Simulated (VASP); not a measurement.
# Na2AgIrF6 (Fm-3m) in VASP: single point with PBEsol

Aim: the single point of Na2AgIrF6 with PBEsol.

All numbers are computed with VASP 6.6.1; they aren't measurements. Logs are shortened: lines on timing, memory, paths and dates and some standing lists are left out, and cuts for length are marked.

### 1 The cell of the first run

The structure is cubic, space group Fm-3m (No. 225). The conventional cell has a = 8.578 Å, b = 8.578 Å, c = 8.578 Å, α = 90.00°, β = 90.00°, γ = 90.00°. Na (site symmetry -43m) has 12 F at 3.04 Å and 4 Ag at 3.71 Å and 4 Ir at 3.71 Å within 4.0 Å. Within 3.0 Å of Ag (site symmetry m-3m) lie 6 F at 2.29 Å. Within 2.7 Å of Ir (site symmetry m-3m) lie 6 F at 2.00 Å. Within 2.7 Å of F (site symmetry 4mm) lie 1 Ir at 2.00 Å and 1 Ag at 2.29 Å.

### 2 Single point, PBEsol, collinear spin

File INCAR:

```
PREC     = Accurate       # precision mode
ENCUT    = 520            # plane-wave cutoff, eV
EDIFF    = 1E-6           # SCF threshold, eV
ISMEAR   = 0              # smearing method
SIGMA    = 0.1            # smearing width, eV
LREAL    = False          # projectors in reciprocal space
LASPH    = True           # aspherical terms in the spheres
NELM     = 150            # most SCF steps
ALGO     = Normal         # electronic algorithm
ISIF     = 2              # what is computed and relaxed
LWAVE    = False          # write WAVECAR
LCHARG   = False          # write CHGCAR
ISPIN    = 2              # spin polarisation
MAGMOM   = 0 0 0 0.5 0 0 0 0 0 0 # initial moments
LORBIT   = 11             # projections on sites
LMAXMIX  = 4              # l up to which the mixer works
GGA      = PS             # functional
NBANDS   = 53             # bands
```

File KPOINTS:

```
Automatic mesh
0
Gamma
  5 5 5
```

File POSCAR:

```
Na2AgIrF6
1.0
    6.0657620775      0.0000000000      0.0000000000
    3.0328810388      5.2531040524      0.0000000000
    3.0328810388      1.7510346841      4.9526739970
Na Ag Ir F
2 1 1 6
Direct
    0.2500000000      0.2500000000      0.2500000000
    0.7500000000      0.7500000000      0.7500000000
    0.5000000000      0.5000000000      0.5000000000
    0.0000000000      0.0000000000      0.0000000000
    0.2334603958      0.2334603958      0.7665396042
    0.2334603958      0.7665396042      0.7665396042
    0.7665396042      0.7665396042      0.2334603958
    0.2334603958      0.7665396042      0.2334603958
    0.7665396042      0.2334603958      0.7665396042
    0.7665396042      0.2334603958      0.2334603958
```

Potentials or basis: VASP PAW PBE potentials, release 64 (Na_pv, Ag, Ir, F).

On the command line:

```console
> cat potpaw_PBE.64/Na_pv/POTCAR potpaw_PBE.64/Ag/POTCAR potpaw_PBE.64/Ir/POTCAR potpaw_PBE.64/F/POTCAR > POTCAR
> mpirun -np 1 vasp_std > vasp.out
```

OUTCAR:

```text
PREC = Accurate
   ENCUT = 520
   EDIFF = 1E-6
   ISMEAR = 0
   LREAL = False
   LASPH = True
   NELM = 150
   ISIF = 2
   ISPIN = 2
   LORBIT = 11
   GGA = PS

 ion  position               nearest neighbor table
   1  0.250  0.250  0.250-
   2  0.750  0.750  0.750-
   3  0.500  0.500  0.500-   6 2.29  10 2.29   7 2.29   8 2.29   9 2.29   5 2.29
   4  0.000  0.000  0.000-   6 2.00  10 2.00   7 2.00   8 2.00   9 2.00   5 2.00
   5  0.233  0.233  0.767-   4 2.00   3 2.29
   6  0.233  0.767  0.767-   4 2.00   3 2.29
   7  0.767  0.767  0.233-   4 2.00   3 2.29
   8  0.233  0.767  0.233-   4 2.00   3 2.29
   9  0.767  0.233  0.767-   4 2.00   3 2.29
  10  0.767  0.233  0.233-   4 2.00   3 2.29

  LATTYP: Found a face centered cubic cell.
 ALAT       =     8.5782829961

  Lattice vectors:

 A1 = (   6.0657620775,   0.0000000000,   0.0000000000)
 A2 = (   3.0328810388,   5.2531040524,   0.0000000000)
 A3 = (   3.0328810388,   1.7510346841,   4.9526739970)

Analysis of symmetry for initial positions (statically):
=====================================================================
 Subroutine PRICEL returns:
 Original cell was already a primitive cell.

 Routine SETGRP: Setting up the symmetry group for a
 face centered cubic supercell.

 Subroutine GETGRP returns: Found 48 space group operations
 (whereof 48 operations were pure point group operations)
 out of a pool of 48 trial point group operations.

The static configuration has the point symmetry O_h .

Analysis of symmetry for dynamics (positions and initial velocities):
=====================================================================
 Subroutine PRICEL returns:
 Original cell was already a primitive cell.

 Routine SETGRP: Setting up the symmetry group for a
 face centered cubic supercell.

 Subroutine GETGRP returns: Found 48 space group operations
 (whereof 48 operations were pure point group operations)
 out of a pool of 48 trial point group operations.

The dynamic configuration has the point symmetry O_h .

Analysis of structural, dynamic, and magnetic symmetry:
=====================================================================
 Subroutine PRICEL returns:
 Original cell was already a primitive cell.

 Routine SETGRP: Setting up the symmetry group for a
 face centered cubic supercell.

 Subroutine GETGRP returns: Found 48 space group operations
 (whereof 48 operations were pure point group operations)
 out of a pool of 48 trial point group operations.

The overall configuration has the point symmetry O_h .

 Subroutine INISYM returns: Found 48 space group operations
 (whereof 48 operations are pure point group operations),
 and found     1 'primitive' translations

----------------------------------------------------------------------------------------

                                     Primitive cell

  volume of cell :     157.8124

  direct lattice vectors                    reciprocal lattice vectors
     6.065762077  0.000000000  0.000000000     0.164859747 -0.095181819 -0.067303710
     3.032881039  5.253104052  0.000000000     0.000000000  0.190363638 -0.067303710
     3.032881039  1.751034684  4.952673997     0.000000000  0.000000000  0.201911129

  length of vectors
     6.065762077  6.065762078  6.065762078     0.201911129  0.201911129  0.201911129

  position of ions in fractional coordinates (direct lattice)
     0.250000000  0.250000000  0.250000000
     0.750000000  0.750000000  0.750000000
     0.500000000  0.500000000  0.500000000
     0.000000000  0.000000000  0.000000000
     0.233460396  0.233460396  0.766539604
     0.233460396  0.766539604  0.766539604
     0.766539604  0.766539604  0.233460396
     0.233460396  0.766539604  0.233460396
     0.766539604  0.233460396  0.766539604
[... 55 lines left out ...]
   total plane-waves  NPLWV = 110592
   dimension x,y,z NGX =    48 NGY =   48 NGZ =   48
   dimension x,y,z NGXF=    96 NGYF=   96 NGZF=   96
   ions per type =               2   1   1   6
   NGX,Y,Z   is equivalent  to a cutoff of  13.16, 13.16, 13.16 a.u.
   NGXF,Y,Z  is equivalent  to a cutoff of  26.31, 26.31, 26.31 a.u.
 SYSTEM =  unknown system
   PREC   = accura    normal or accurate (medium, high low for compatibility)
   ISTART =      0    job   : 0-new  1-cont  2-samecut
   ICHARG =      2    charge: 1-file 2-atom 10-const
   ISPIN  =      2    spin polarized calculation?
   LNONCOLLINEAR =      F non collinear calculations
   LSORBIT =      F    spin-orbit coupling
   LASPH  =      T    aspherical Exc in radial PAW
   ENCUT  =  520.0 eV  38.22 Ry    6.18 a.u.  11.28 11.28 11.28*2*pi/ulx,y,z
   NELM   =    150;   NELMIN=  2; NELMDL= -5     # of ELM steps
   EDIFF  = 0.1E-05   stopping-criterion for ELM
   LREAL  =      F    real-space projection
   EDIFFG = 0.1E-04   stopping-criterion for IOM
   NSW    =      0    number of steps for IOM
   IBRION =     -1    ionic relax: 0-MD 1-quasi-New 2-CG
   NFREE  =      0    steps in history (QN), initial steepest desc. (CG)
   ISIF   =      2    stress and relaxation
   ISYM   =      2    0-nonsym 1-usesym 2-fastsym
   POTIM  = 0.5000    time-step for ionic-motion
   TEBEG  =    0.0;   TEEND  =   0.0 temperature during run
   PSTRESS=    0.0 pullay stress
   NELECT =      76.0000    total number of electrons
   NUPDOWN=      -1.0000    fix difference up-down
   EMIN   =  10.00;   EMAX   =-10.00  energy-range for DOS
   EFERMI =   0.00;   METHOD = LEGACY
   ISMEAR =     0;   SIGMA  =   0.10  broadening in eV -4-tet -1-fermi 0-gaus
   EFERMI_NEDOS =   21; number of points for ismear=-14 and -15
   IALGO  =     38    algorithm
   IMIX   =      4    mixing-type and parameters
     AMIX     =   0.40;   BMIX     =  1.00
     AMIX_MAG =   1.60;   BMIX_MAG =  1.00
  volume/ion in A,a.u.               =      15.78       106.50
  Fermi-wavevector in a.u.,A,eV,Ry     =   1.283214  2.424922 22.403862  1.646637
  Thomas-Fermi vector in A             =   2.415480
   LORBIT       =     11    0 simple, 1 ext, 2 COOP (PROOUT), +10 PAW based schemes
   GGA     = PS    functional components
   LHFCALC =     F    Hartree Fock is set to
   AEXX    =    0.0000 exact exchange contribution
   IVDW    =     0    specifies the selected vdW correction
   LEPSILON=     F    determine dielectric tensor
   LRPA    =     F    only Hartree local field effects (RPA)
 spin polarized calculation
 Gauss-broadening in eV      SIGMA  =   0.10
  energy-cutoff  :      520.00
  volume of cell :      157.81
 maximum number of plane-waves:      4279
 NGX is ok and might be reduce to    48
   NGX = 23   NGY = 23   NGZ = 23

 number of electron      76.0000016 magnetization       0.0001557

 number of electron      76.0000016 magnetization      -0.0000159

 Free energy of the ion-electron system (eV)
  ---------------------------------------------------
  ext. energy  EPLUGINS =         0.00000000
  ---------------------------------------------------
  free energy    TOTEN  =       -44.24037395 eV

  energy without entropy =      -44.24037395  energy(sigma->0) =      -44.24037395

 E-fermi :   2.2469     XC(G=0):  -8.9227

 val. band max:        1.7968110337   @ k =  -0.4000   0.4000  -0.0000
 cond. band min:       2.6990917236   @ k =   0.0000   0.0000   0.0000
 fundamental gap:      0.9022806900
 Fermi energy:         2.2468546735

 spin component 1

 k-point     1 :       0.0000    0.0000    0.0000
  band No.  band energies     occupation
      1     -22.5570      1.00000
      2     -22.5570      1.00000
      3     -22.5570      1.00000
      4     -22.5540      1.00000
      5     -22.5540      1.00000
      6     -22.5540      1.00000
[... 519 lines left out ...]
     49      11.1452      0.00000
     50      11.7861      0.00000
 Fermi energy:         2.2468546735

 spin component 2

 k-point     1 :       0.0000    0.0000    0.0000
  band No.  band energies     occupation
      1     -22.5570      1.00000
      2     -22.5570      1.00000
      3     -22.5570      1.00000
      4     -22.5540      1.00000
      5     -22.5540      1.00000
      6     -22.5540      1.00000
[... 519 lines left out ...]
     49      11.1452      0.00000
     50      11.7861      0.00000
 [bands above 50 left out]

------------------------ aborting loop because EDIFF is reached ----------------------------------------

  FORCE on cell =-STRESS in cart. coord.  units (eV):
  Direction    XX          YY          ZZ          XY          YZ          ZX
  --------------------------------------------------------------------------------------
  -------------------------------------------------------------------------------------
  Total        0.2380151      0.2380151      0.2380151      0.0000000     -0.0000000      0.0000000
  in kB        2.4164287      2.4164287      2.4164287      0.0000000     -0.0000000      0.0000000
  external PRESSURE =       2.4164287 kB  Pullay stress =       0.0000000 kB

 VOLUME and BASIS-vectors are now :
 -----------------------------------------------------------------------------
  energy-cutoff  :      520.00
  volume of cell :      157.81
      direct lattice vectors                 reciprocal lattice vectors
     6.065762077  0.000000000  0.000000000     0.164859747 -0.095181819 -0.067303710
     3.032881039  5.253104052  0.000000000     0.000000000  0.190363638 -0.067303710
     3.032881039  1.751034684  4.952673997     0.000000000  0.000000000  0.201911129

 POSITION                                       TOTAL-FORCE (eV/Angst)
 -----------------------------------------------------------------------------------
      3.03288      1.75103      1.23817         0.000000     -0.000000      0.000000
      9.09864      5.25310      3.71451         0.000000     -0.000000     -0.000000
      6.06576      3.50207      2.47634         0.000000     -0.000000      0.000000
      0.00000      0.00000      0.00000         0.000000     -0.000000      0.000000
      4.44900      2.56863      3.79642         0.113735      0.065665     -0.092865
      6.06576      5.36895      3.79642        -0.000000     -0.131330     -0.092865
      7.68253      4.43551      1.15625        -0.113735     -0.065665      0.092865
      4.44900      4.43551      1.15625         0.113735     -0.065665      0.092865
      7.68253      2.56863      3.79642        -0.113735      0.065665     -0.092865
      6.06576      1.63519      1.15625         0.000000      0.131330      0.092865
 -----------------------------------------------------------------------------------
    total drift:                                0.000000      0.000000      0.000000

  FREE ENERGIE OF THE ION-ELECTRON SYSTEM (eV)
  ---------------------------------------------------
  free  energy   TOTEN  =       -44.2403739455 eV

  energy  without entropy=      -44.2403739455  energy(sigma->0) =      -44.24037395

 total charge

# of ion       s       p       d       tot
------------------------------------------
    1        0.011   5.956   0.000   5.967
    2        0.011   5.956   0.000   5.967
    3        0.154   0.159   9.429   9.742
    4        0.489   0.614   7.034   8.137
    5        1.732   4.322   0.000   6.054
    6        1.732   4.322   0.000   6.054
    7        1.732   4.322   0.000   6.054
    8        1.732   4.322   0.000   6.054
    9        1.732   4.322   0.000   6.054
   10        1.732   4.322   0.000   6.054
--------------------------------------------------
tot         11.058  38.615  16.463  66.135

 magnetization (x)

# of ion       s       p       d       tot
------------------------------------------
    1       -0.000  -0.000   0.000  -0.000
    2       -0.000  -0.000   0.000  -0.000
    3       -0.000  -0.000  -0.000  -0.000
    4        0.000   0.000   0.000   0.000
    5        0.000  -0.000   0.000  -0.000
    6        0.000  -0.000   0.000  -0.000
    7        0.000  -0.000   0.000  -0.000
    8        0.000  -0.000   0.000  -0.000
    9        0.000  -0.000   0.000  -0.000
   10        0.000  -0.000   0.000  -0.000
--------------------------------------------------
tot          0.000  -0.000   0.000   0.000
```

Wall time 5.5 min (1 thread of Intel Xeon 8259CL, shared host); peak memory 0.49 GiB.

What came out:

```yaml
Free_energy: -44.2404 eV
Pressure: 0.2 GPa
Largest_force: 0.161 eV/Å
Band_gap_on_the_k_mesh: 0.90 eV (least direct gap 0.91 eV)
Net_moment: 0.00 μB per cell
Valence_electrons_inside_the_program's_atomic_spheres: Na 5.97; Ag 9.74; Ir 8.14; F 6.05
```

Forces on the atoms (eV/Å):
```
Na   0.000  0.000  0.000
Na   0.000  0.000  0.000
Ag   0.000  0.000  0.000
Ir   0.000  0.000  0.000
F    0.114  0.066 -0.093
F    0.000 -0.131 -0.093
F   -0.114 -0.066  0.093
F    0.114 -0.066  0.093
F   -0.114  0.066 -0.093
F    0.000  0.131  0.093
```

Caveat: the PAW data sets were made with another functional, which shifts forces and pressure a little; spin-orbit coupling is left out, which moves the levels of the heavy elements; an odd mesh through Γ misses points on the zone boundary, where band edges can lie.
